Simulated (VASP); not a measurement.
# LuB2Os3 in VASP: further runs, part 2 of 2

VASP 6.6.1.

**3. Single point, PBEsol**

This run uses another cell than the first one, of 13.99 Å³/atom.

The input, INCAR:

```
PREC = Accurate
ENCUT = 520
EDIFF = 1E-6
ISMEAR = 0
SIGMA = 0.05
LREAL = F
LASPH = T
NELM = 120
ALGO = Normal
ISIF = 2
LWAVE = F
LCHARG = F
GGA = PS
NBANDS = 98
GGA_COMPAT = F
```

The input, KPOINTS:

```
regular mesh
0
Gamma
  2 2 2
```

The input, POSCAR:

```
LuB2Os3
1.0
    6.3150787664      0.0000000000      0.0000000000
    0.0000000000      6.3150787664      0.0000000000
    0.0000000000      0.0000000000      6.3150787664
B Lu Os
6 3 9
Direct
    0.0998516867      0.9378355143      0.0733797166
    0.5554170630      0.4097708329      0.5352339101
    0.8049882303      0.5658353172      0.1564394965
    0.6613604263      0.9949779527      0.2454012078
    0.2410899632      0.1498078783      0.1398617282
    0.7591771650      0.7376539632      0.6303177640
    0.1382781950      0.9231099589      0.4730401669
    0.4611301137      0.8434349840      0.9311682095
    0.2364161887      0.3433704398      0.7857851110
    0.6933601602      0.4118512723      0.8460001113
    0.9858542069      0.6841662840      0.8806060869
    0.5405908937      0.7030696241      0.3626473920
    0.8947375843      0.1975694263      0.1392046495
    0.9107224451      0.4698081029      0.4765441245
    0.8738576499      0.0366695502      0.7671086439
    0.5647768810      0.0777979345      0.5484891288
    0.1726227026      0.5782455158      0.2139775961
    0.4958234097      0.3290750052      0.2093632007
```

Potentials or basis: VASP PAW PBE potentials, release 64 (B, Lu, Os).

On the command line:

```sh
> cat potpaw_PBE.64/B/POTCAR potpaw_PBE.64/Lu/POTCAR potpaw_PBE.64/Os/POTCAR > POTCAR
> mpirun -np 1 vasp_std > vasp.out
```

OUTCAR:

```text
PREC = Accurate
   ENCUT = 520
   EDIFF = 1E-6
   ISMEAR = 0
   LREAL = F
   LASPH = T
   NELM = 120
   ISIF = 2
   GGA = PS

 ion  position               nearest neighbor table
   1  0.100  0.938  0.073-   5 1.66  13 2.13  11 2.14  17 2.48  15 2.48   8 2.52   7 2.54
   2  0.555  0.410  0.535-  16 2.10  10 2.15  12 2.15  18 2.15  14 2.31   9 2.60
   3  0.805  0.566  0.156-  11 2.21  14 2.21  12 2.29  10 2.30  17 2.35  13 2.40  18 2.48
   4  0.661  0.995  0.245-  13 2.06  16 2.08  12 2.13  18 2.37   8 2.54
   5  0.241  0.150  0.140-   1 1.66  18 2.02  13 2.21   9 2.55   7 2.63   8 2.72  17 2.78
   6  0.759  0.738  0.630-  11 2.16  14 2.17  12 2.19  15 2.20  10 2.50  16 2.53   8 2.76   7 2.84

   7  0.138  0.923  0.473-   1 2.54  15 2.60   5 2.63  17 2.73   6 2.84  16 2.90  12 2.98  13 3.13
[... 1015 lines left out ...]
  external PRESSURE =      29.5718183 kB  Pullay stress =       0.0000000 kB

 VOLUME and BASIS-vectors are now :
 -----------------------------------------------------------------------------
  energy-cutoff  :      520.00
  volume of cell :      251.85
      direct lattice vectors                 reciprocal lattice vectors
     6.315078766  0.000000000  0.000000000     0.158351152  0.000000000  0.000000000
     0.000000000  6.315078766  0.000000000     0.000000000  0.158351152  0.000000000
     0.000000000  0.000000000  6.315078766     0.000000000  0.000000000  0.158351152

 POSITION                                       TOTAL-FORCE (eV/Angst)
 -----------------------------------------------------------------------------------
      0.63057      5.92251      0.46340         0.073519     -0.177949     -0.272914
      3.50750      2.58774      3.38004        -0.007092     -0.068093      0.522013
      5.08356      3.57329      0.98793        -0.861071     -0.179387     -0.393233
      4.17654      6.28336      1.54973         0.426622      0.110888      0.018333
      1.52250      0.94605      0.88324        -0.494090      0.288621      0.262600
      4.79426      4.65834      3.98051        -0.597904     -0.210289     -0.077629
[... 10 lines left out ...]
      1.09013      3.65167      1.35129         0.416819     -0.342947     -0.140476
      3.13116      2.07813      1.32215        -0.152491     -0.783957     -0.922979
 -----------------------------------------------------------------------------------
    total drift:                                0.000674     -0.000529      0.000647

  FREE ENERGIE OF THE ION-ELECTRON SYSTEM (eV)
  ---------------------------------------------------
  free  energy   TOTEN  =      -165.1331129525 eV

  energy  without entropy=     -165.1221640569  energy(sigma->0) =     -165.12763850
```

Run time: 12 min. Hardware: 1 thread of Intel Xeon 8481C, shared host; peak memory 0.41 GiB.

Results:

| Quantity | Value |
| --- | --- |
| Free energy | -165.1331 eV |
| Pressure | 3.0 GPa |
| Largest force | 1.941 eV/Å |
| Band gap on the k mesh | zero (an odd number of electrons rules out a gap without spin polarisation) |

Forces on the atoms (eV/Å):
```
B    0.074 -0.178 -0.273
B   -0.007 -0.068  0.522
B   -0.861 -0.179 -0.393
B    0.427  0.111  0.018
B   -0.494  0.289  0.263
B   -0.598 -0.210 -0.078
Lu   0.435  0.059 -0.486
Lu   0.342 -0.219 -0.032
Lu   0.330 -0.173 -0.324
Os  -0.401  0.205 -0.274
Os  -0.487 -0.133  0.711
Os   0.503  0.369  0.242
Os   0.361  0.095  0.161
Os  -0.640 -0.401 -0.224
Os  -0.162  1.429  1.304
Os   0.915  0.132 -0.074
Os   0.417 -0.343 -0.140
Os  -0.152 -0.784 -0.923
```

Stress tensor (GPa, compression positive):
```
 4.01 -1.41 -0.38
-1.41 -0.81  3.74
-0.38  3.74  5.67
```

Levels at points of the mesh, in eV from the Fermi level:
```csv
k point,band 80,band 81,band 82,band 83,band 84,band 85
"(0.00, 0.00, 0.00)",-0.76,-0.66,-0.43,-0.03,0.48,0.55
"(0.50, 0.00, 0.00)",-0.65,-0.31,-0.13,0.09,0.12,0.44
"(0.00, 0.50, 0.00)",-0.59,-0.18,-0.09,0.01,0.12,0.30
"(0.00, 0.00, 0.50)",-0.73,-0.44,-0.33,-0.04,0.26,0.44
"(0.50, 0.50, 0.00)",-0.43,-0.13,-0.12,0.15,0.30,0.44
"(0.00, 0.50, 0.50)",-0.62,-0.52,-0.29,-0.13,0.23,0.36
"(0.50, 0.00, 0.50)",-0.52,-0.36,-0.19,0.05,0.20,0.28
"(0.50, 0.50, 0.50)",-0.69,-0.49,-0.13,-0.04,0.21,0.50
```

Caveat: the k points lie up to 0.50 Å⁻¹ apart, too coarse for converged energies and pressures of a metal; the PAW data sets were made with another functional, which shifts forces and pressure a little; spin-orbit coupling is left out, which moves the levels of the heavy elements.

**4. Single point, PBEsol**

The input, INCAR:

```
SYSTEM = LuB2Os3
PREC     = Accurate       ! precision mode
ENCUT    = 520            ! plane-wave cutoff, eV
EDIFF    = 1E-6           ! SCF threshold, eV
ISMEAR   = 0              ! smearing method
SIGMA    = 0.1            ! smearing width, eV
LREAL    = .FALSE.        ! projectors in reciprocal space
LASPH    = .TRUE.         ! aspherical terms in the spheres
NELM     = 120            ! most SCF steps
ALGO     = Normal         ! electronic algorithm
ISIF     = 2              ! what is computed and relaxed
LWAVE    = .FALSE.        ! write WAVECAR
LCHARG   = .FALSE.        ! write CHGCAR
GGA      = PS             ! functional
NBANDS   = 98             ! bands
GGA_COMPAT= .FALSE.
```

The input, KPOINTS:

```
regular mesh
0
G
  1 1 1
  0 0 0
```

The input, POSCAR:

```
LuB2Os3
1.0
    6.4477588447      0.0000000000      0.0000000000
    0.0000000000      6.4477588447      0.0000000000
    0.0000000000      0.0000000000      6.4477588447
B Lu Os
6 3 9
Direct
    0.0070179424      0.0148975795      0.0494368676
    0.9035522482      0.2746101464      0.5644703978
    0.9001523071      0.6886465680      0.1842516181
    0.4519254008      0.9835864139      0.3255360584
    0.2160377014      0.2164792502      0.0481168740
    0.7537434506      0.6690920216      0.7448172482
    0.0959288359     -0.0453720443      0.5170698967
    0.4957037130      0.9165403270      0.9803257461
    0.3696586764      0.4149525540      0.6779020595
    0.6602548424      0.4917153505      0.9729634980
    0.0885523193      0.6966786613      0.9068064022
    0.6119341767      0.6663779002      0.3504098175
    0.8351439825      0.2048350492      0.2962978371
   -0.0309132219      0.5730974264      0.5090517619
    0.9492014431      0.2469056363      0.8441475761
    0.6647621450      0.9598090048      0.5674033549
    0.2509383553      0.6305088478      0.2357448590
    0.4421257167      0.2610420210      0.2576234689
```

Potentials or basis: VASP PAW PBE potentials, release 64 (B, Lu, Os).

On the command line:

```sh
> cat potpaw_PBE.64/B/POTCAR potpaw_PBE.64/Lu/POTCAR potpaw_PBE.64/Os/POTCAR > POTCAR
> mpirun -np 1 vasp_gam > vasp.out
```

OUTCAR:

```text
SYSTEM = LuB2Os3
   PREC = Accurate
   ENCUT = 520
   EDIFF = 1E-6
   ISMEAR = 0
   LREAL = .FALSE.
   LASPH = .TRUE.
   NELM = 120
   ISIF = 2
   GGA = PS

 ion  position               nearest neighbor table
   1  0.007  0.015  0.049-   5 1.87  15 2.03  13 2.29  11 2.31
   2  0.904  0.275  0.564-  15 1.84  13 1.84  14 2.00   7 2.43  16 2.55
   3  0.900  0.689  0.184-  12 2.15  11 2.16  14 2.27  17 2.32  10 2.42
   4  0.452  0.984  0.326-  18 1.84  16 2.08   8 2.28  12 2.30   7 2.61  17 2.68
   5  0.216  0.216  0.048-   1 1.87  18 2.01  15 2.17   8 2.68   9 2.88
   6  0.754  0.669  0.745-  10 1.96  14 2.15  16 2.27  11 2.40  12 2.70   8 2.76
   7  0.096  0.955  0.517-   2 2.43  14 2.59   4 2.61  13 2.73  16 2.80  17 2.94  15 2.98  11 3.01
                            18 3.42   9 3.61
   8  0.496  0.917  0.980-   4 2.28   5 2.68   6 2.76  18 2.87  16 2.89  17 2.93  10 2.94  12 2.98
                            11 3.02  13 3.52
   9  0.370  0.415  0.678-  10 2.72   5 2.88  18 2.92  11 2.96  14 2.98  12 3.09  15 3.11  17 3.26
                            16 3.57   7 3.61
  10  0.660  0.492  0.973-   6 1.96   3 2.42  15 2.58  12 2.70   9 2.72  18 2.75   8 2.94  13 3.01
                            11 3.09  17 3.26
  11  0.089  0.697  0.907-   3 2.16   1 2.31  17 2.40   6 2.40  14 2.79   9 2.96   7 3.01   8 3.02
                            15 3.06  10 3.09
[... 308 lines left out ...]
     93       7.3724      0.00000
     94       7.4551      0.00000
 [bands above 94 left out]

------------------------ aborting loop because EDIFF is reached ----------------------------------------

  FORCE on cell =-STRESS in cart. coord.  units (eV):
  Direction    XX          YY          ZZ          XY          YZ          ZX
  --------------------------------------------------------------------------------------
  -------------------------------------------------------------------------------------
  Total       -2.8548710      3.3632911     14.5244880      2.2450286     -2.4365234      6.9671466
  in kB      -17.0636020     20.1024355     86.8130583     13.4185661    -14.5631330     41.6427282
  external PRESSURE =      29.9506306 kB  Pullay stress =       0.0000000 kB

 VOLUME and BASIS-vectors are now :
 -----------------------------------------------------------------------------
  energy-cutoff  :      520.00
  volume of cell :      268.06
      direct lattice vectors                 reciprocal lattice vectors
     6.447758845  0.000000000  0.000000000     0.155092649  0.000000000  0.000000000
     0.000000000  6.447758845  0.000000000     0.000000000  0.155092649  0.000000000
     0.000000000  0.000000000  6.447758845     0.000000000  0.000000000  0.155092649

 POSITION                                       TOTAL-FORCE (eV/Angst)
 -----------------------------------------------------------------------------------
      0.04525      0.09606      0.31876        -0.146785     -1.521678      0.420380
      5.82589      1.77062      3.63957        -0.355732     -1.585173      0.253848
      5.80396      4.44023      1.18801        -0.388747     -0.350564     -0.144506
      2.91391      6.34193      2.09898         0.190960     -4.489064      1.950954
      1.39296      1.39581      0.31025        -1.666378      1.012912     -0.368838
      4.85996      4.31414      4.80240        -1.709865      2.092461     -1.073905
[... 10 lines left out ...]
      1.61799      4.06537      1.52003         0.179846     -1.779471     -0.563894
      2.85072      1.68314      1.66109        -0.184317      3.553804     -1.079750
 -----------------------------------------------------------------------------------
    total drift:                                0.000619      0.001901     -0.000574

  FREE ENERGIE OF THE ION-ELECTRON SYSTEM (eV)
  ---------------------------------------------------
  free  energy   TOTEN  =      -158.7768554480 eV

  energy  without entropy=     -158.6886282649  energy(sigma->0) =     -158.73274186
```

OSZICAR:

```text
N       E                     dE             d eps       ncg     rms          rms(c)
DAV:   1     0.270970872914E+04    0.27097E+04   -0.61400E+04   332   0.539E+03
DAV:   2     0.534063107271E+03   -0.21756E+04   -0.20605E+04   268   0.132E+03
DAV:   3    -0.417168768669E+02   -0.57578E+03   -0.53760E+03   220   0.356E+02
[... 12 lines left out ...]
DAV:  16    -0.158776865880E+03    0.10195E-03   -0.66899E-04   320   0.214E-01    0.464E-02
DAV:  17    -0.158776859275E+03    0.66045E-05   -0.15794E-04   304   0.739E-02    0.275E-02
DAV:  18    -0.158776858160E+03    0.11148E-05   -0.38502E-05   304   0.417E-02    0.184E-02
DAV:  19    -0.158776856113E+03    0.20478E-05   -0.13726E-05   288   0.263E-02    0.874E-03
DAV:  20    -0.158776855448E+03    0.66463E-06   -0.45763E-06   160   0.232E-02
   1 F= -.15877686E+03 E0= -.15873274E+03  d E =-.882272E-01
```

Wall time 1.7 min (1 thread of Intel Xeon (Emerald Rapids), shared host); peak memory 0.31 GiB.

What came out:

* Free energy: -158.7769 eV
* Pressure: 3.0 GPa
* Largest force: 5.900 eV/Å
* Band gap on the k mesh: zero (an odd number of electrons rules out a gap without spin polarisation)

Forces on the atoms (eV/Å):
```
B   -0.147 -1.522  0.420
B   -0.356 -1.585  0.254
B   -0.389 -0.351 -0.145
B    0.191 -4.489  1.951
B   -1.666  1.013 -0.369
B   -1.710  2.092 -1.074
Lu   2.780  0.711  0.452
Lu   1.012 -0.412 -2.491
Lu  -0.508 -0.119 -0.314
Os   2.695 -1.579  2.066
Os  -1.832  1.468  1.303
Os  -0.079 -0.550 -0.135
Os  -0.789  0.532 -5.823
Os   0.361  0.067  0.050
Os  -0.204  1.990  4.707
Os   0.645  0.957  0.790
Os   0.180 -1.779 -0.564
Os  -0.184  3.554 -1.080
```

Stress tensor (GPa, compression positive):
```
-1.71  1.34  4.16
 1.34  2.01 -1.46
 4.16 -1.46  8.68
```

Levels at points of the mesh, in eV from the Fermi level:
```tsv
k point	band 79	band 80	band 81	band 82	band 83	band 84	band 85	band 86
(0.00, 0.00, 0.00)	-0.62	-0.44	-0.29	-0.14	0.01	0.09	0.49	0.67
```

Caveat: the k points lie up to 0.97 Å⁻¹ apart, too coarse for converged energies and pressures of a metal; the PAW data sets were made with another functional, which shifts forces and pressure a little; spin-orbit coupling is left out, which moves the levels of the heavy elements.

**5. Summary**

| cell | k mesh | smearing | gap on the mesh (eV) | pressure (GPa) | largest force (eV/Å) |
| --- | --- | --- | --- | --- | --- |
| a = 6.448 Å, 18 atoms, atomic positions A | 1 × 1 × 1 | gaussian 0.1 eV | none | 2.8 | 4.57 |
| a = 6.315 Å, 18 atoms, atomic positions B | 2 × 2 × 2 | gaussian 0.05 eV | none | 3.0 | 1.94 |
| a = 6.448 Å, 18 atoms, atomic positions C | 1 × 1 × 1 | gaussian 0.1 eV | none | 3.0 | 5.90 |

Alike in all rows: task single point; level PBEsol; potentials or basis VASP PAW PBE potentials, release 64 (B, Lu, Os); no spin polarisation; cutoff (eV) 520.

Caveats: all runs use coarse meshes; the PAW data sets were made with another functional, which shifts forces and pressure a little; spin-orbit coupling is left out, which moves the levels of the heavy elements.

Absolute energies hang on the potentials; compare differences alone.
